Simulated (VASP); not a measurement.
# CaAu5 (F-43m) in VASP: notebook, part 2 of 2

VASP 6.6.1. The steps go on from the part before.

### 3 Single point, r2SCAN

This run uses another cell than the first one, of 15.61 Å³/atom.

POSCAR reads:

```
CaAu5
1.0
    0.0000000000      3.6047840359      3.6047840359
    3.6047840359      0.0000000000      3.6047840359
    3.6047840359      3.6047840359      0.0000000000
Ca Au
1 5
Direct
    0.0000000000      0.0000000000      0.0000000000
    0.7500000000      0.7500000000      0.7500000000
    0.3752026978      0.8743919066      0.3752026978
    0.3752026978      0.3752026978      0.8743919066
    0.3752026978      0.3752026978      0.3752026978
    0.8743919066      0.3752026978      0.3752026978
```

INCAR.step1 reads:

```
SYSTEM = CaAu5
  PREC = Accurate
  ENCUT = 520
  ISMEAR = 0
  SIGMA = 0.1
  LREAL = .False.
  LASPH = .True.
  NELM = 80
  NBANDS = 42
  GGA = PE
  ALGO = Normal
  EDIFF = 1E-4
  LWAVE = .True.
  LCHARG = .False.
```

INCAR.step2 reads:

```
SYSTEM = CaAu5
  PREC = Accurate
  ENCUT = 520
  EDIFF = 1E-6
  ISMEAR = 0
  SIGMA = 0.1
  LREAL = .False.
  LASPH = .True.
  NELM = 80
  ALGO = Normal
  ISIF = 2
  LWAVE = .False.
  LCHARG = .True.
  METAGGA = R2SCAN
  LMIXTAU = .True.
  LELF = .True.
  LVHAR = .True.
  NBANDS = 42
  ISTART = 1
```

KPOINTS reads:

```
Automatic mesh
0
Gamma
  8 8 8
  0 0 0
```

Potentials or basis: VASP PAW PBE potentials, release 64 (Ca_sv, Au).

Command:

```console
$ cat potpaw_PBE.64/Ca_sv/POTCAR potpaw_PBE.64/Au/POTCAR > POTCAR
$ cp INCAR.step1 INCAR
$ mpirun -np 1 vasp_std > vasp.out
$ cp INCAR.step2 INCAR
$ mpirun -np 1 vasp_std > vasp.out
```

OUTCAR:

```text
SYSTEM = CaAu5
   PREC = Accurate
   ENCUT = 520
   EDIFF = 1E-6
   ISMEAR = 0
   LREAL = .False.
   LASPH = .True.
   NELM = 80
   ISIF = 2
   METAGGA = R2SCAN
   ISTART = 1

 ion  position               nearest neighbor table
   1  0.000  0.000  0.000-   4 2.99   5 2.99   6 2.99   3 2.99   3 2.99   6 2.99   4 2.99   5 2.99
                             6 2.99   3 2.99   4 2.99   5 2.99   2 3.12   2 3.12   2 3.12   2 3.12
   2  0.750  0.750  0.750-   3 2.99   4 2.99   5 2.99   4 2.99   5 2.99   6 2.99   3 2.99   5 2.99
                             6 2.99   3 2.99   4 2.99   6 2.99   1 3.12   1 3.12   1 3.12   1 3.12
   3  0.375  0.874  0.375-   4 2.54   5 2.54   6 2.54   4 2.55   5 2.55   6 2.55   2 2.99   2 2.99
                             2 2.99   1 2.99   1 2.99   1 2.99
   4  0.375  0.375  0.874-   3 2.54   5 2.54   6 2.54   5 2.55   3 2.55   6 2.55   2 2.99   2 2.99
                             2 2.99   1 2.99   1 2.99   1 2.99
   5  0.375  0.375  0.375-   3 2.54   4 2.54   6 2.54   4 2.55   3 2.55   6 2.55   2 2.99   2 2.99
                             2 2.99   1 2.99   1 2.99   1 2.99
   6  0.874  0.375  0.375-   3 2.54   4 2.54   5 2.54   5 2.55   4 2.55   3 2.55   2 2.99   2 2.99
                             2 2.99   1 2.99   1 2.99   1 2.99

  LATTYP: Found a face centered cubic cell.
 ALAT       =     7.2095680718

  Lattice vectors:

[... 188 lines left out ...]

 val. band max:       11.0460931396   @ k =   0.1250   0.1250   0.0000
 cond. band min:      11.0993392703   @ k =   0.5000   0.3750   0.0000
 fundamental gap:      0.0532461307
 Fermi energy:        11.0529696547

 k-point     1 :       0.0000    0.0000    0.0000
  band No.  band energies     occupation
      1     -31.5462      2.00000
      2     -11.8227      2.00000
      3     -11.8227      2.00000
      4     -11.8227      2.00000
      5      -1.2840      2.00000
      6       1.2201      2.00000
[... 1069 lines left out ...]
     41      18.2783      0.00000
     42      19.3961      0.00000

 [... further k-points ...]
[... 5 lines left out ...]
  --------------------------------------------------------------------------------------
  -------------------------------------------------------------------------------------
  Total       29.7241999     29.7241999     29.7241999     -0.0000000     -0.0000000      0.0000000
  in kB      508.3385046    508.3385046    508.3385046     -0.0000000     -0.0000000      0.0000000
  external PRESSURE =     508.3385046 kB  Pullay stress =       0.0000000 kB

 VOLUME and BASIS-vectors are now :
 -----------------------------------------------------------------------------
  energy-cutoff  :      520.00
  volume of cell :       93.68
      direct lattice vectors                 reciprocal lattice vectors
     0.000000000  3.604784036  3.604784036    -0.138704565  0.138704565  0.138704565
     3.604784036  0.000000000  3.604784036     0.138704565 -0.138704565  0.138704565
     3.604784036  3.604784036  0.000000000     0.138704565  0.138704565 -0.138704565

 POSITION                                       TOTAL-FORCE (eV/Angst)
 -----------------------------------------------------------------------------------
      0.00000      0.00000      0.00000        -0.000000     -0.000000     -0.000000
      5.40718      5.40718      5.40718        -0.000000     -0.000000     -0.000000
      4.50452      2.70505      4.50452         0.001727     -0.001727      0.001727
      4.50452      4.50452      2.70505         0.001727      0.001727     -0.001727
      2.70505      2.70505      2.70505        -0.001727     -0.001727     -0.001727
      2.70505      4.50452      4.50452        -0.001727      0.001727      0.001727
 -----------------------------------------------------------------------------------
    total drift:                                0.000000      0.000000      0.000000

  FREE ENERGIE OF THE ION-ELECTRON SYSTEM (eV)
  ---------------------------------------------------
  free  energy   TOTEN  =      -259.5808586765 eV

  energy  without entropy=     -259.5707773467  energy(sigma->0) =     -259.57581801
```

OSZICAR.step1:

```text
N       E                     dE             d eps       ncg     rms          rms(c)
DAV:   1     0.513509446519E+03    0.51351E+03   -0.33380E+04  2436   0.155E+03
DAV:   2    -0.151414145954E+01   -0.51502E+03   -0.49006E+03  2620   0.384E+02
DAV:   3    -0.200039546924E+02   -0.18490E+02   -0.18059E+02  2860   0.715E+01
DAV:   4    -0.206979401972E+02   -0.69399E+00   -0.69130E+00  3572   0.103E+01
DAV:   5    -0.207066813232E+02   -0.87411E-02   -0.87373E-02  2774   0.124E+00    0.315E+01
DAV:   6    -0.172047499447E+02    0.35019E+01   -0.10207E+01  2722   0.220E+01    0.211E+01
DAV:   7    -0.171121787170E+02    0.92571E-01   -0.65631E-01  2780   0.507E+00    0.104E+01
DAV:   8    -0.170571088212E+02    0.55070E-01   -0.67743E-02  2998   0.189E+00    0.717E-01
DAV:   9    -0.170557955745E+02    0.13132E-02   -0.44293E-03  2902   0.497E-01    0.170E-01
DAV:  10    -0.170556172320E+02    0.17834E-03   -0.10761E-03  2896   0.212E-01    0.486E-02
DAV:  11    -0.170556198373E+02   -0.26053E-05   -0.90402E-05  1742   0.552E-02
   1 F= -.17055620E+02 E0= -.17050541E+02  d E =-.101575E-01
```

Run time: 4.1 min. Hardware: 1 thread of Intel Xeon 6975P-C (Granite Rapids), shared host; peak memory 0.3 GiB.

What came out:

| Property | Result |
| --- | --- |
| Free energy | -259.5809 eV |
| Pressure | 50.8 GPa |
| Band gap on the k mesh | zero (an odd number of electrons rules out a gap without spin polarisation) |

Forces on the atoms (eV/Å):
```
Ca   0.000  0.000  0.000
Au   0.000  0.000  0.000
Au   0.002 -0.002  0.002
Au   0.002  0.002 -0.002
Au  -0.002 -0.002 -0.002
Au  -0.002  0.002  0.002
```

Caveat: the cell stands under pressure; the PAW data sets were made with another functional, which shifts forces and pressure a little; spin-orbit coupling is left out, which moves the levels of the heavy elements.

### 4 Single point, r2SCAN

This run uses another cell than the first one, of 17.03 Å³/atom.

POSCAR reads:

```
CaAu5
1.0
    0.0000000000      3.7102800566      3.7102800566
    3.7102800566      0.0000000000      3.7102800566
    3.7102800566      3.7102800566      0.0000000000
Ca Au
1 5
Direct
    0.0000000000      0.0000000000      0.0000000000
    0.7500000000      0.7500000000      0.7500000000
    0.3752375464      0.8742873608      0.3752375464
    0.3752375464      0.3752375464      0.8742873608
    0.3752375464      0.3752375464      0.3752375464
    0.8742873608      0.3752375464      0.3752375464
```

INCAR.step1 reads:

```
PREC = Accurate
ENCUT = 520
ISMEAR = 0
SIGMA = 0.1
LREAL = F
LASPH = T
NELM = 60
NBANDS = 42
GGA = PE
ALGO = Normal
EDIFF = 1E-4
LWAVE = T
LCHARG = F
```

INCAR.step2 reads:

```
PREC = Accurate
ENCUT = 520
EDIFF = 1E-7
ISMEAR = 0
SIGMA = 0.1
LREAL = F
LASPH = T
NELM = 60
ALGO = Normal
ISIF = 2
LWAVE = F
LCHARG = F
METAGGA = R2SCAN
LMIXTAU = T
NBANDS = 42
ISTART = 1
```

KPOINTS reads:

```
Automatic mesh
0
Gamma
  8 8 8
```

Potentials or basis: VASP PAW PBE potentials, release 64 (Ca_sv, Au).

Command:

```console
$ cat potpaw_PBE.64/Ca_sv/POTCAR potpaw_PBE.64/Au/POTCAR > POTCAR
$ cp INCAR.step1 INCAR
$ mpirun -np 1 vasp_std > vasp.out
$ cp INCAR.step2 INCAR
$ mpirun -np 1 vasp_std > vasp.out
```

OUTCAR:

```text
PREC = Accurate
   ENCUT = 520
   EDIFF = 1E-7
   ISMEAR = 0
   LREAL = F
   LASPH = T
   NELM = 60
   ISIF = 2
   METAGGA = R2SCAN
   ISTART = 1

 ion  position               nearest neighbor table
   1  0.000  0.000  0.000-   3 3.08   4 3.08   6 3.08   3 3.08   5 3.08   6 3.08   4 3.08   5 3.08
                             6 3.08   3 3.08   4 3.08   5 3.08   2 3.21   2 3.21   2 3.21   2 3.21
   2  0.750  0.750  0.750-   3 3.08   4 3.08   5 3.08   4 3.08   5 3.08   6 3.08   3 3.08   5 3.08
                             6 3.08   3 3.08   4 3.08   6 3.08   1 3.21   1 3.21   1 3.21   1 3.21
   3  0.375  0.874  0.375-   4 2.62   5 2.62   6 2.62   4 2.63   5 2.63   6 2.63   2 3.08   2 3.08
                             2 3.08   1 3.08   1 3.08   1 3.08
   4  0.375  0.375  0.874-   3 2.62   5 2.62   6 2.62   5 2.63   3 2.63   6 2.63   2 3.08   2 3.08
                             2 3.08   1 3.08   1 3.08   1 3.08
   5  0.375  0.375  0.375-   3 2.62   4 2.62   6 2.62   4 2.63   3 2.63   6 2.63   2 3.08   2 3.08
                             2 3.08   1 3.08   1 3.08   1 3.08
   6  0.874  0.375  0.375-   3 2.62   4 2.62   5 2.62   5 2.63   4 2.63   3 2.63   2 3.08   2 3.08
                             2 3.08   1 3.08   1 3.08   1 3.08

  LATTYP: Found a face centered cubic cell.
 ALAT       =     7.4205601132

  Lattice vectors:

 A1 = (   0.0000000000,   3.7102800566,   3.7102800566)
 A2 = (   3.7102800566,   0.0000000000,   3.7102800566)
 A3 = (   3.7102800566,   3.7102800566,   0.0000000000)

Analysis of symmetry for initial positions (statically):
=====================================================================
 Subroutine PRICEL returns:
 Original cell was already a primitive cell.

 Routine SETGRP: Setting up the symmetry group for a
 face centered cubic supercell.

 Subroutine GETGRP returns: Found 24 space group operations
 (whereof 24 operations were pure point group operations)
 out of a pool of 48 trial point group operations.

The static configuration has the point symmetry T_d .

Analysis of symmetry for dynamics (positions and initial velocities):
=====================================================================
 Subroutine PRICEL returns:
 Original cell was already a primitive cell.

 Routine SETGRP: Setting up the symmetry group for a
[... 137 lines left out ...]
  Thomas-Fermi vector in A             =   2.530280
   LORBIT       =      0    0 simple, 1 ext, 2 COOP (PROOUT), +10 PAW based schemes
   METAGGA = R2SCAN    functional components
   LHFCALC =     F    Hartree Fock is set to
   AEXX    =    0.0000 exact exchange contribution
   IVDW    =     0    specifies the selected vdW correction
   LEPSILON=     F    determine dielectric tensor
   LRPA    =     F    only Hartree local field effects (RPA)
 non-spin polarized calculation
 Gauss-broadening in eV      SIGMA  =   0.10
  energy-cutoff  :      520.00
  volume of cell :      102.15
 maximum number of plane-waves:      2786
   NGX = 19   NGY = 19   NGZ = 19

 number of electron      64.9999996 magnetization

 Free energy of the ion-electron system (eV)
  ---------------------------------------------------
  ext. energy  EPLUGINS =         0.00000000
  ---------------------------------------------------
  free energy    TOTEN  =      -261.54986820 eV

  energy without entropy =     -261.53965239  energy(sigma->0) =     -261.54476029

 E-fermi :   9.6839     XC(G=0): -13.3054

 val. band max:        9.6703034229   @ k =   0.5000   0.2500   0.0000
 cond. band min:       9.7244376118   @ k =   0.1250   0.1250   0.0000
 fundamental gap:      0.0541341888
 Fermi energy:         9.6838597930

 k-point     1 :       0.0000    0.0000    0.0000
  band No.  band energies     occupation
      1     -33.1199      2.00000
      2     -13.3356      2.00000
      3     -13.3356      2.00000
      4     -13.3356      2.00000
      5      -1.6324      2.00000
      6       0.7397      2.00000
[... 1069 lines left out ...]
     41      16.3244      0.00000
     42      17.4397      0.00000

 [... further k-points ...]
[... 5 lines left out ...]
  --------------------------------------------------------------------------------------
  -------------------------------------------------------------------------------------
  Total       16.2542773     16.2542773     16.2542773     -0.0000000     -0.0000000      0.0000000
  in kB      254.9342440    254.9342440    254.9342440     -0.0000000     -0.0000000      0.0000000
  external PRESSURE =     254.9342440 kB  Pullay stress =       0.0000000 kB

 VOLUME and BASIS-vectors are now :
 -----------------------------------------------------------------------------
  energy-cutoff  :      520.00
  volume of cell :      102.15
      direct lattice vectors                 reciprocal lattice vectors
     0.000000000  3.710280057  3.710280057    -0.134760717  0.134760717  0.134760717
     3.710280057  0.000000000  3.710280057     0.134760717 -0.134760717  0.134760717
     3.710280057  3.710280057  0.000000000     0.134760717  0.134760717 -0.134760717

 POSITION                                       TOTAL-FORCE (eV/Angst)
 -----------------------------------------------------------------------------------
      0.00000      0.00000      0.00000        -0.000000      0.000000     -0.000000
      5.56542      5.56542      5.56542        -0.000000      0.000000     -0.000000
      4.63609      2.78447      4.63609        -0.000011      0.000011     -0.000011
      4.63609      4.63609      2.78447        -0.000011     -0.000011      0.000011
      2.78447      2.78447      2.78447         0.000011      0.000011      0.000011
      2.78447      4.63609      4.63609         0.000011     -0.000011     -0.000011
 -----------------------------------------------------------------------------------
    total drift:                                0.000000      0.000000      0.000000

  FREE ENERGIE OF THE ION-ELECTRON SYSTEM (eV)
  ---------------------------------------------------
  free  energy   TOTEN  =      -261.5498682013 eV

  energy  without entropy=     -261.5396523856  energy(sigma->0) =     -261.54476029
```

OUTCAR.step1:

```text
PREC = Accurate
   ENCUT = 520
   ISMEAR = 0
   LREAL = F
[... 1322 lines left out ...]
      4.63609      2.78447      4.63609         0.007653     -0.007653      0.007653
      4.63609      4.63609      2.78447         0.007653      0.007653     -0.007653
      2.78447      2.78447      2.78447        -0.007653     -0.007653     -0.007653
      2.78447      4.63609      4.63609        -0.007653      0.007653      0.007653
 -----------------------------------------------------------------------------------
    total drift:                                0.000000      0.000000     -0.000000

  FREE ENERGIE OF THE ION-ELECTRON SYSTEM (eV)
  ---------------------------------------------------
  free  energy   TOTEN  =       -19.1594138925 eV

  energy  without entropy=      -19.1484769266  energy(sigma->0) =      -19.15394541
```

OSZICAR.step1:

```text
N       E                     dE             d eps       ncg     rms          rms(c)
DAV:   1     0.502527562803E+03    0.50253E+03   -0.33246E+04  2436   0.153E+03
DAV:   2    -0.318686894739E+01   -0.50571E+03   -0.48001E+03  2588   0.376E+02
DAV:   3    -0.216189142620E+02   -0.18432E+02   -0.17952E+02  2980   0.691E+01
DAV:   4    -0.223513934101E+02   -0.73248E+00   -0.73015E+00  3470   0.103E+01
DAV:   5    -0.223607562147E+02   -0.93628E-02   -0.93565E-02  2942   0.124E+00    0.248E+01
DAV:   6    -0.192584272753E+02    0.31023E+01   -0.95360E+00  2732   0.202E+01    0.169E+01
DAV:   7    -0.192042791479E+02    0.54148E-01   -0.55309E-01  2814   0.445E+00    0.873E+00
DAV:   8    -0.191604639084E+02    0.43815E-01   -0.54890E-02  2930   0.166E+00    0.649E-01
DAV:   9    -0.191595135023E+02    0.95041E-03   -0.41164E-03  2980   0.450E-01    0.141E-01
DAV:  10    -0.191593997545E+02    0.11375E-03   -0.54929E-04  2564   0.146E-01    0.597E-02
DAV:  11    -0.191594138925E+02   -0.14138E-04   -0.77043E-05  1626   0.511E-02
   1 F= -.19159414E+02 E0= -.19153945E+02  d E =-.109370E-01
```

It took 5.2 min on 1 thread of Intel Xeon 6975P-C (Granite Rapids), shared host; peak memory 0.31 GiB.

What came out:

```
Free energy            : -261.5499 eV
Pressure               : 25.5 GPa
Band gap on the k mesh : zero (an odd number of electrons rules out a gap without spin polarisation)
```

Caveat: the cell stands under pressure; the PAW data sets were made with another functional, which shifts forces and pressure a little; spin-orbit coupling is left out, which moves the levels of the heavy elements.

### 5 Overview

```csv
cell,gap on the mesh (eV),pressure (GPa)
"a = 5.511 Å, angles 60.0°, 6 atoms",none,0.3
"a = 5.098 Å, angles 60.0°, 6 atoms",none,50.8
"a = 5.247 Å, angles 60.0°, 6 atoms",none,25.5
```

Alike in all rows: task single point; level r2SCAN; potentials or basis VASP PAW PBE potentials, release 64 (Ca_sv, Au); no spin polarisation; k mesh 8 × 8 × 8; cutoff (eV) 520; smearing gaussian 0.1 eV.

Caveats: the PAW data sets were made with another functional, which shifts forces and pressure a little; spin-orbit coupling is left out, which moves the levels of the heavy elements; the cell stands under pressure (at least some runs).

Total energies depend on the potentials used, so only differences within one code and one set of settings carry meaning.
